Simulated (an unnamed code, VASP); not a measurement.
# Al36Ga12N49 (start site: N_i (6-fold void)) in two plane-wave programs

Wanted: the spread between two codes on one cell, functional and k mesh. The cell is taken from a series of runs on this material, whose earlier steps may have relaxed, scaled, displaced or heated it; both programs get it as it stands.

Calculated with the unnamed code; plane waves, with VASP 6.6.1 beside it; r2SCAN.

**1. Starting point**

The cell holds 97 atoms: 36 Al, 12 Ga and 49 N. Cell: a = 10.087 Å, b = 9.390 Å, c = 10.836 Å, α = 90.0°, β = 90.0°, γ = 90.0°. It derives from Al3GaN4 (Al3GaN4 (Pm)). Nearest the centre at fractional (0.409, 0.288, 0.022): N97 at 1.42 Å, Al27 at 1.89 Å, N60 at 1.94 Å, Al23 at 1.95 Å, N74 at 2.14 Å, Al1 at 2.16 Å, N63 at 2.46 Å, Al29 at 2.47 Å.

**2. The unnamed code: single point, r2SCAN**

The unnamed code runs on its default PAW (the set named soft_2) files.

A single point takes one fixed geometry, so differences don't come from the geometry; what else differs is listed under the comparison.

File input.yaml:

```yaml
crystal:
  checkpoint: "../q0_M1.relax.run"
  host: checkpoint
basis:
  ecutwfc: 500
  xc_grid: 2
hamiltonian:
  xc: r2scan
kpoints:
  mp_grid: { grid: [1, 1, 1], shift: [0.25, 0.25, 0.25] }
magnetization:
  spin_polarized: true
  initial_magnetization: 1
  spin_locking: { lock_magnetization: hard }
scf:
  occupations: { method: fermi_dirac, width: 0.01 }
  max_iter: 100
output:
  forces: true
  eigenvalues: true
  charged_corrections:
    epsilon: [4.99, 4.79, 4.8]
    static_epsilon: [9.98, 8.63, 8.67]
    defect_position: [0.408744, 0.288057, 0.022429]
  eigenstates: { localisation: true }
  populations: true
  efg: {}
checkpoint:
  write: "../q0_M1.r2scan.run"
  compress: false
  write_wavefunctions: false
  write_every: 100000
```

On the command line:

```console
> dft run input.yaml --threads 4 --pin off --max-ram 14131MiB --backend cpu --events-out ev --progress --plain --runs-dir out
```

Numbers of over 12 decimals in the logs are rounded to 6 here.

The program printed:

```text
Warning: This run holds its total moment fixed (magnetization.spin_locking.lock_magnetization: hard) and mixes its density by anderson or broyden (scf.mixing.algorithm, typed or taken by auto). Slabs with a fixed moment have converged under broyden above another state at the same moment, at the default mixing steps and at smaller ones, and under scf.lower_state_search: standard, light or off a state that such a mixer [...]
crystal.checkpoint: the structure is that of <dir>, a `relax` run, at its step 16: its result, under pbesol at a charge of 0 e; 97 atoms read, 1 with a starting moment; this deck's functional is r2scan; this run starts in the magnetic order that was found there; no density is read with it (checkpoint.read); crystal.structure_sha256 for this input is
Engine: dft, x86_64-unknown-linux-gnu
Pseudopotentials: kind: paw
Pseudopotential: Al, paw, valence charge 3, recommended cutoff 500 eV (meta_gga), Al.paw
Pseudopotential: Ga, paw, valence charge 13, recommended cutoff 500 eV (meta_gga), Ga.paw
Pseudopotential: N, paw, valence charge 5, recommended cutoff 500 eV (meta_gga), N.paw
Functional definition: r2SCAN
  parameter k0 = 0.174
  parameter k1 = 0.065
  parameter a1 = 4.9479
  exchange = r2scan_x(k0 = k0, k1 = k1, a1 = a1)
  correlation = r2scan_c
Crystal: 97 atoms, lattice volume = 1026.364 Å³
Basis set: ecut = 500 eV, 25977 PW (Γ), exchange–correlation on 150×144×160 points (8 copies of the dense FFT grid, shifted against one another)
Bands: 352, of which v1, the nominal top of the filled ones, is band 255 counted from 1 (254 counted from 0)
Symmetry: 1 space group operations
Space group: P1 (ITA 1), of the structure as read, at distance tolerance 1.0e-4 Å
Magnetic group: BNS 1.1 (UNI 1), of the structure as read, at distance tolerance 1.0e-4 Å
k-points: 1
Non-local potential: Al, projectors of the file, l = 0: 2, l = 1: 2, l = 2: 1
Non-local potential: Ga, projectors of the file, l = 0: 2, l = 1: 2, l = 2: 3, l = 3: 1
Non-local potential: N, projectors of the file, l = 0: 2, l = 1: 2, l = 2: 1
PAW form: soft (Blöchl's): semilocal exchange-correlation on the pseudo side does not see the compensation charge
PAW frozen core: Al, regenerated for the run's functional (the file was generated under x = pbe(κ = 0.804, μ = 0.219515), c = pbe(β = 0.066725))
PAW frozen core: Ga, regenerated for the run's functional (the file was generated under x = pbe(κ = 0.804, μ = 0.219515), c = pbe(β = 0.066725))
PAW frozen core: N, regenerated for the run's functional (the file was generated under x = pbe(κ = 0.804, μ = 0.219515), c = pbe(β = 0.066725))
PAW one-centre angular grid: Al, 302 points (default); XC on 160 Gauss nodes
PAW one-centre angular grid: Ga, 590 points (default); XC on 160 Gauss nodes
PAW one-centre angular grid: N, 302 points (default); XC on 160 Gauss nodes
Initial density: superposition of atomic densities (chi_scale 0.1, normalization cell, long waves kept (reshape's long-wave potential 0.27 eV rms))
Starting moments: Σ|m| = 1 μB on 1 of 97 sites
Initial wavefunctions: pseudopotential atomic-orbital guess
Functional: x = r2scan, c = r2scan; τ floored in thin density (d = 2e-4 eV/Å³)
SCF iter   1: F=—  HF=-83963.466553 eV  |F-HF|=—  |Δ(HF+E_count)|=         —  Δρ=6.54e-2 (↑6.53e-2 ↓6.54e-2)  dr2=1.92e2  dr2_τ=5.83e0  dr2_m=2.17e-1  M=1.000 μB ∫|m|=1.071 μB  β_m=1.20  ethr=3.10e-3  ⟨swp⟩=6.0  Hψ=2634  notcnv=0  defer=126
preconditioner: auto → Resta (q_TF=auto, 2.427 Å⁻¹)  ε∞=3.4  [insulator: Δε(μ)=0.784 eV  Ē_g=16.862 eV  σ=0.010 eV  W_gap=1.00  n_scr=252 (ndim 8)  ℏωp=26.1 eV  f_vac=0.000  D(μ)=0.00/eV (n_scr^D=0)  ε∞_Penn≈3.4]
spin=Collinear: Resta preconditioning applied to the charge; magnetization (m = ρ↑ − ρ↓) channel mixes plain (no charge-response kernel on spin).
SCF iter   2: F=—  HF=-83927.099517 eV  |F-HF|=—  |Δ(HF+E_count)|=    3.64e1  Δρ=3.63e-2 (↑3.63e-2 ↓3.63e-2)  dr2=5.73e1  dr2_τ=4.34e-1  dr2_m=1.87e-3  M=1.000 μB ∫|m|=1.129 μB  β_m=1.20  ethr=3.10e-3  ⟨swp⟩=3.0  Hψ=1340  notcnv=0  defer=184  κ⁻¹=1.0e0(r=1)
SCF iter   3: F=—  HF=-83921.266688 eV  |F-HF|=—  |Δ(HF+E_count)|=    5.83e0  Δρ=1.76e-2 (↑1.76e-2 ↓1.76e-2)  dr2=8.17e0  dr2_τ=7.43e-2  dr2_m=1.87e-3  M=1.000 μB ∫|m|=1.143 μB  β_m=1.20  ethr=3.10e-3  ⟨swp⟩=2.0  Hψ=1314  notcnv=0  defer=184  κ⁻¹=7.0e-2(r=2)
[...]
k-point 0 ↓: bands = [... 251 lower, 7.4234, 7.4423, 8.9250, 10.1139, 12.4931, 13.1368, 13.2311, 13.3610, ... 93 higher]
--- Löwdin populations: 97 sites ---
  site symbol       q [e]    m [muB]
     0     Al      1.8079    -0.0122
     1     Al      1.8381     0.0001
     2     Al      1.8459    -0.0002
     3     Ga     12.2050     0.0030
     4      N      6.0071     0.0007
     5      N      6.0752    -0.0014
     6      N      5.9398     0.0000
     7      N      6.0035     0.0171
     8     Al      1.8267    -0.0003
     9     Al      1.8487    -0.0059
    10     Al      1.8438     0.0006
    11     Ga     12.1851     0.0141
    12      N      6.0071     0.0322
    13      N      6.0682    -0.0003
    14      N      5.5248     0.2033
    15      N      6.0022     0.0041
    16     Al      1.8354    -0.0003
    17     Al      1.8401     0.0000
    18     Al      1.8457    -0.0001
    19     Ga     12.2052     0.0028
    20      N      6.0071     0.0008
    21      N      6.0713    -0.0002
    22      N      5.9433     0.0018
    23      N      6.0041     0.0147
[...]
89     Al      1.8371     0.0002
    90     Al      1.8464     0.0000
    91     Ga     12.1984    -0.0000
    92      N      6.0050     0.0001
    93      N      6.0759     0.0001
    94      N      5.9437     0.0017
    95      N      6.0051    -0.0000
    96      N      5.4904     0.6263
  spilling = 0.006019 (of n_electrons = 509.000000)
```

The job ended after 79 s (4 threads of Intel Xeon Platinum 8488C (Sapphire Rapids), shared host; peak memory 4.8 GiB).

Reading the cycles: dr2 is the Hartree energy of the density residual (eV), the measure of convergence; HF is the Harris–Foulkes estimate of the energy, which meets the free energy F at convergence.

**3. VASP: single point, r2SCAN**

The same cell, functional, mesh and smearing now go to VASP, with its own data sets.

Lines of VASP's logs that name or quote its potential files are left out.

File INCAR:

```
SYSTEM = Al36Ga12N49
PREC = Accurate
ENCUT = 580
EDIFF = 1E-06
NELM = 200
ISMEAR = -1
SIGMA = 0.01
LREAL = Auto
ALGO = Normal
METAGGA = R2SCAN
LASPH = .TRUE.
NBANDS = 328
ISPIN = 2
MAGMOM = -0 0 -0 -0 -0 0 -0 -0 -0 0 0 0 -0 -0 -0 0 0 0 -0 0 0 0 -0 0 0 0 0 0 -0 0 0 0 -0 0 -0 0 0 0.01 0 0.01 0 -0 0 0 0 0 0 0 0 -0 0 0.01 0.03 -0 0.11 0 0 -0 0 0.01 0.03 -0 -0 0 -0 -0 0 0 0 0 -0 0 0 0 0 0 0.01 -0 -0 0 0 0 0 0 0.01 0 0 0 0 0 0 0 0 0 0 -0 0.29
LORBIT = 11
LWAVE = .FALSE.
LCHARG = .FALSE.
ISIF = 2
ISYM = 0
NUPDOWN = 1
GGA_COMPAT = .FALSE.
LMIXTAU = .TRUE.
NCORE = 2
```

File POSCAR:

```
Al36Ga12N49
1.0
   10.0869203595      0.0000000000      0.0002527838
    0.0000000000      9.3901567821      0.0000000000
   -0.0064481587      0.0000000000     10.8360190400
Al Ga N
36 12 49
Direct
    0.2494314537      0.1680483309      0.1065016572
    0.0012149626      0.1677771730      0.4182426809
[... 2 atom lines left out ...]
    0.0240503559      0.1677001509      0.9181554366
[... 1 atom line left out ...]
    0.2508247186      0.4994137218      0.0840409356
[... 1 atom line left out ...]
    0.0015364368      0.3362958299      0.1689821158
[... 1 atom line left out ...]
    0.9973385111      0.5037492693      0.9186964442
[... 1 atom line left out ...]
    0.2508173216      0.8361416370      0.0839392444
[... 5 atom lines left out ...]
    0.7603227948      0.1677713850      0.0862448529
    0.5009453720      0.1677954020      0.4181355574
    0.5029754900      0.0019255791      0.1677165900
[... 1 atom line left out ...]
    0.5245273961      0.1678373229      0.9223044177
[... 1 atom line left out ...]
    0.7498264942      0.5010603041      0.0849215213
[... 1 atom line left out ...]
    0.5030013550      0.3337589577      0.1678412138
[... 1 atom line left out ...]
    0.5017235865      0.4987254369      0.9175569718
    0.5035896709      0.3349239406      0.6661159569
[... 2 atom lines left out ...]
    0.5006141609      0.6678107667      0.1654530323
[... 1 atom line left out ...]
    0.5016930852      0.8368455947      0.9175462518
[... 1 atom line left out ...]
    0.2500241573      0.9984486750      0.3388362629
    0.2376896326      0.9830106119      0.8163216108
    0.2499703507      0.3371819208      0.3390473272
    0.2377262835      0.3521062488      0.8165708592
[... 1 atom line left out ...]
    0.2502782289      0.6677575278      0.8352023034
[... 3 atom lines left out ...]
    0.7577243986      0.3333919589      0.8339098763
[... 3 atom lines left out ...]
    0.0624602498      0.1678877237      0.0926812957
    0.3131293722      0.1678289331      0.4212522577
    0.3131737466      0.9967020359      0.1713680229
[... 2 atom lines left out ...]
    0.2394382961      0.1672779866      0.8891518402
[... 2 atom lines left out ...]
    0.0620724289      0.5008828113      0.0836785415
[... 1 atom line left out ...]
    0.3131925981      0.3391323134      0.1717405432
    0.0464977841      0.3433716575      0.8282694891
[... 1 atom line left out ...]
    0.3128199803      0.4977799151      0.9192563298
    0.3147946975      0.3379436547      0.6567335020
[... 3 atom lines left out ...]
    0.3120560145      0.6678181616      0.1603708026
[... 2 atom lines left out ...]
    0.3128442917      0.8377335270      0.9192246402
[... 1 atom line left out ...]
    0.5568370450      0.0007500026      0.3352381075
    0.5732811679      0.1678215890      0.0905358595
[... 2 atom lines left out ...]
    0.5611271046      0.0011261549      0.8326626313
[... 1 atom line left out ...]
    0.8228569531      0.1677642143      0.9217492848
[... 1 atom line left out ...]
    0.5568844715      0.3348503789      0.3353281220
    0.5609774956      0.5004767385      0.0841003132
[... 1 atom line left out ...]
    0.8142862060      0.3369042161      0.1654909385
    0.5612963655      0.3344597550      0.8326824302
[... 1 atom line left out ...]
    0.8108150170      0.5028849340      0.9216918995
[... 2 atom lines left out ...]
    0.5609698999      0.8351411313      0.0840756288
[... 2 atom lines left out ...]
    0.5536961670      0.6677831228      0.8342429565
[... 3 atom lines left out ...]
    0.3479811670      0.1683964763      0.9648459781
```

File KPOINTS:

```
Points of the shifted mesh
1
Reciprocal
 0.2500000000  0.2500000000  0.2500000000 1
```

PAW data sets: Al, Ga_d and N (PBE family, release 64).

On the command line:

```console
> mpirun -np 8 vasp_std
```

The program printed:

```text
[banner, memory and clock lines left out]
running    8 mpi-ranks, on    1 nodes
[...]
|                                                                             |
|               ----> ADVICE to this user running VASP <----                  |
|                                                                             |
|     You enforced a specific xc type in the INCAR file but a different       |
|     [... a line on the potential file left out ...]
|     I HOPE YOU KNOW WHAT YOU ARE DOING!                                     |
|                                                                             |

 LDA part: xc-table for (None), standard interpolation
 POSCAR, INCAR and KPOINTS ok, starting setup
[...]
entering main loop
       N       E                     dE             d eps       ncg     rms          rms(c)
DAV:   1     0.769688684778E+04    0.76969E+04   -0.20339E+05  1312   0.218E+03
DAV:   2     0.123947915103E+04   -0.64574E+04   -0.59885E+04  1320   0.646E+02
DAV:   3    -0.908563586809E+03   -0.21480E+04   -0.19827E+04  1856   0.270E+02
DAV:   4    -0.116417583948E+04   -0.25561E+03   -0.25209E+03  1856   0.995E+01
[...]
DAV:  24    -0.959166459148E+03   -0.51271E-05   -0.43383E-06  1208   0.255E-02    0.457E-03
DAV:  25    -0.959166460223E+03   -0.10744E-05   -0.85886E-06  1320   0.778E-03    0.262E-03
DAV:  26    -0.959166460641E+03   -0.41820E-06   -0.61551E-07   752   0.427E-03
   1 F= -.95916646E+03 E0= -.95916646E+03  d E =-.807486E-11  mag=     1.0000
```

Hardware: 8 MPI ranks of Intel Xeon 6975P-C (Granite Rapids), shared host.

Parts of OUTCAR (step 3):

```text
  FREE ENERGIE OF THE ION-ELECTRON SYSTEM (eV)
  ---------------------------------------------------
  free  energy   TOTEN  =      -959.1664606409 eV

  energy  without entropy=     -959.1664606409  energy(sigma->0) =     -959.16646064

 magnetization (x)
# of ion       s       p       d       tot
------------------------------------------
    1       -0.002  -0.004   0.000  -0.006
    2       -0.000   0.000   0.000   0.000
    3       -0.000  -0.000   0.000  -0.000
    4       -0.000  -0.000   0.000  -0.000
    5       -0.001  -0.001   0.000  -0.002
    6        0.000   0.000   0.000   0.000
    7       -0.000  -0.000   0.000  -0.000
    8       -0.000   0.000   0.000  -0.000
    9       -0.000  -0.000   0.000  -0.000
   10        0.000   0.000   0.000   0.000
   11       -0.000   0.000   0.000   0.000
   12        0.000   0.000   0.000   0.000
   13       -0.000  -0.000   0.000  -0.000
[...]
--------------------------------------------------
tot          0.045   0.690   0.021   0.756
```

The run ends at a pressure of 1.41 GPa, with forces up to 0.36 eV/Å.

**4. Comparison**

Known differences besides the potentials themselves: VASP starts from the moments at which the unnamed code ended; VASP keeps PBE cores, the unnamed code makes them for the functional; the cutoff is 500 eV in the unnamed code and 580 eV in VASP (PREC = Accurate, projectors in real space); site moments are counted in spheres of each program's own size. Total energies have different zeros and are not compared.

The two programs side by side:

| quantity | unnamed code | VASP | difference |
| --- | --- | --- | --- |
| total moment, fixed by the input (μB) | 1.00 | 1.00 | 0.00 |
| moment on N97 (μB) | 0.29 | 0.42 | -0.13 |
| moment on N55 (μB) | 0.11 | 0.15 | -0.04 |

Forces on 7 of the 97 atoms, those with the largest forces and the largest differences (eV/Å; atoms numbered as in POSCAR):

| atom | unnamed code x, y, z | VASP x, y, z |
| --- | --- | --- |
| N52 | 0.010, 0.057, -0.082 | 0.029, 0.056, -0.160 |
| N55 | -0.089, 0.019, -0.159 | -0.213, 0.015, -0.192 |
| N60 | 0.005, -0.055, -0.084 | 0.024, -0.054, -0.163 |
| N63 | 0.037, 0.010, 0.056 | 0.096, 0.006, 0.143 |
| N71 | 0.040, -0.015, 0.063 | 0.099, -0.012, 0.149 |
| N87 | 0.043, 0.002, 0.068 | 0.086, 0.004, 0.149 |
| N97 | 0.160, -0.004, 0.121 | 0.291, -0.005, 0.213 |

The forces differ by 31 meV/Å r.m.s., which is 51.1 % of the r.m.s. force of 0.061 eV/Å (both taken over all components).

**5. Summary of results**

| Quantity | Value |
| --- | --- |
| r.m.s. force difference (single point, r2SCAN) | 31 meV/Å |

In words: The r.m.s. force difference is 31 meV/Å (single point, r2SCAN), beyond the 12 meV/Å picked in this series as the mark of a large difference. What causes the difference of the single point, r2SCAN pair stays open here. How closely two codes agree says nothing of how well the functional describes the real material.

[Lines on the potential files, build, host, timing and source positions are cut from VASP's logs without a mark.]

[Logs are printed without paths, hosts, clocks, repeated set-up lines and the standing remarks that a program may print on its own settings, such as how far it seeks lower states.]

[Hosts, paths, dates, database ids (printed as entryN), source tags and the programs' standing remarks are cut or masked in the printed files.]

[VASP runs that did not converge can be left out without a line of their own.]
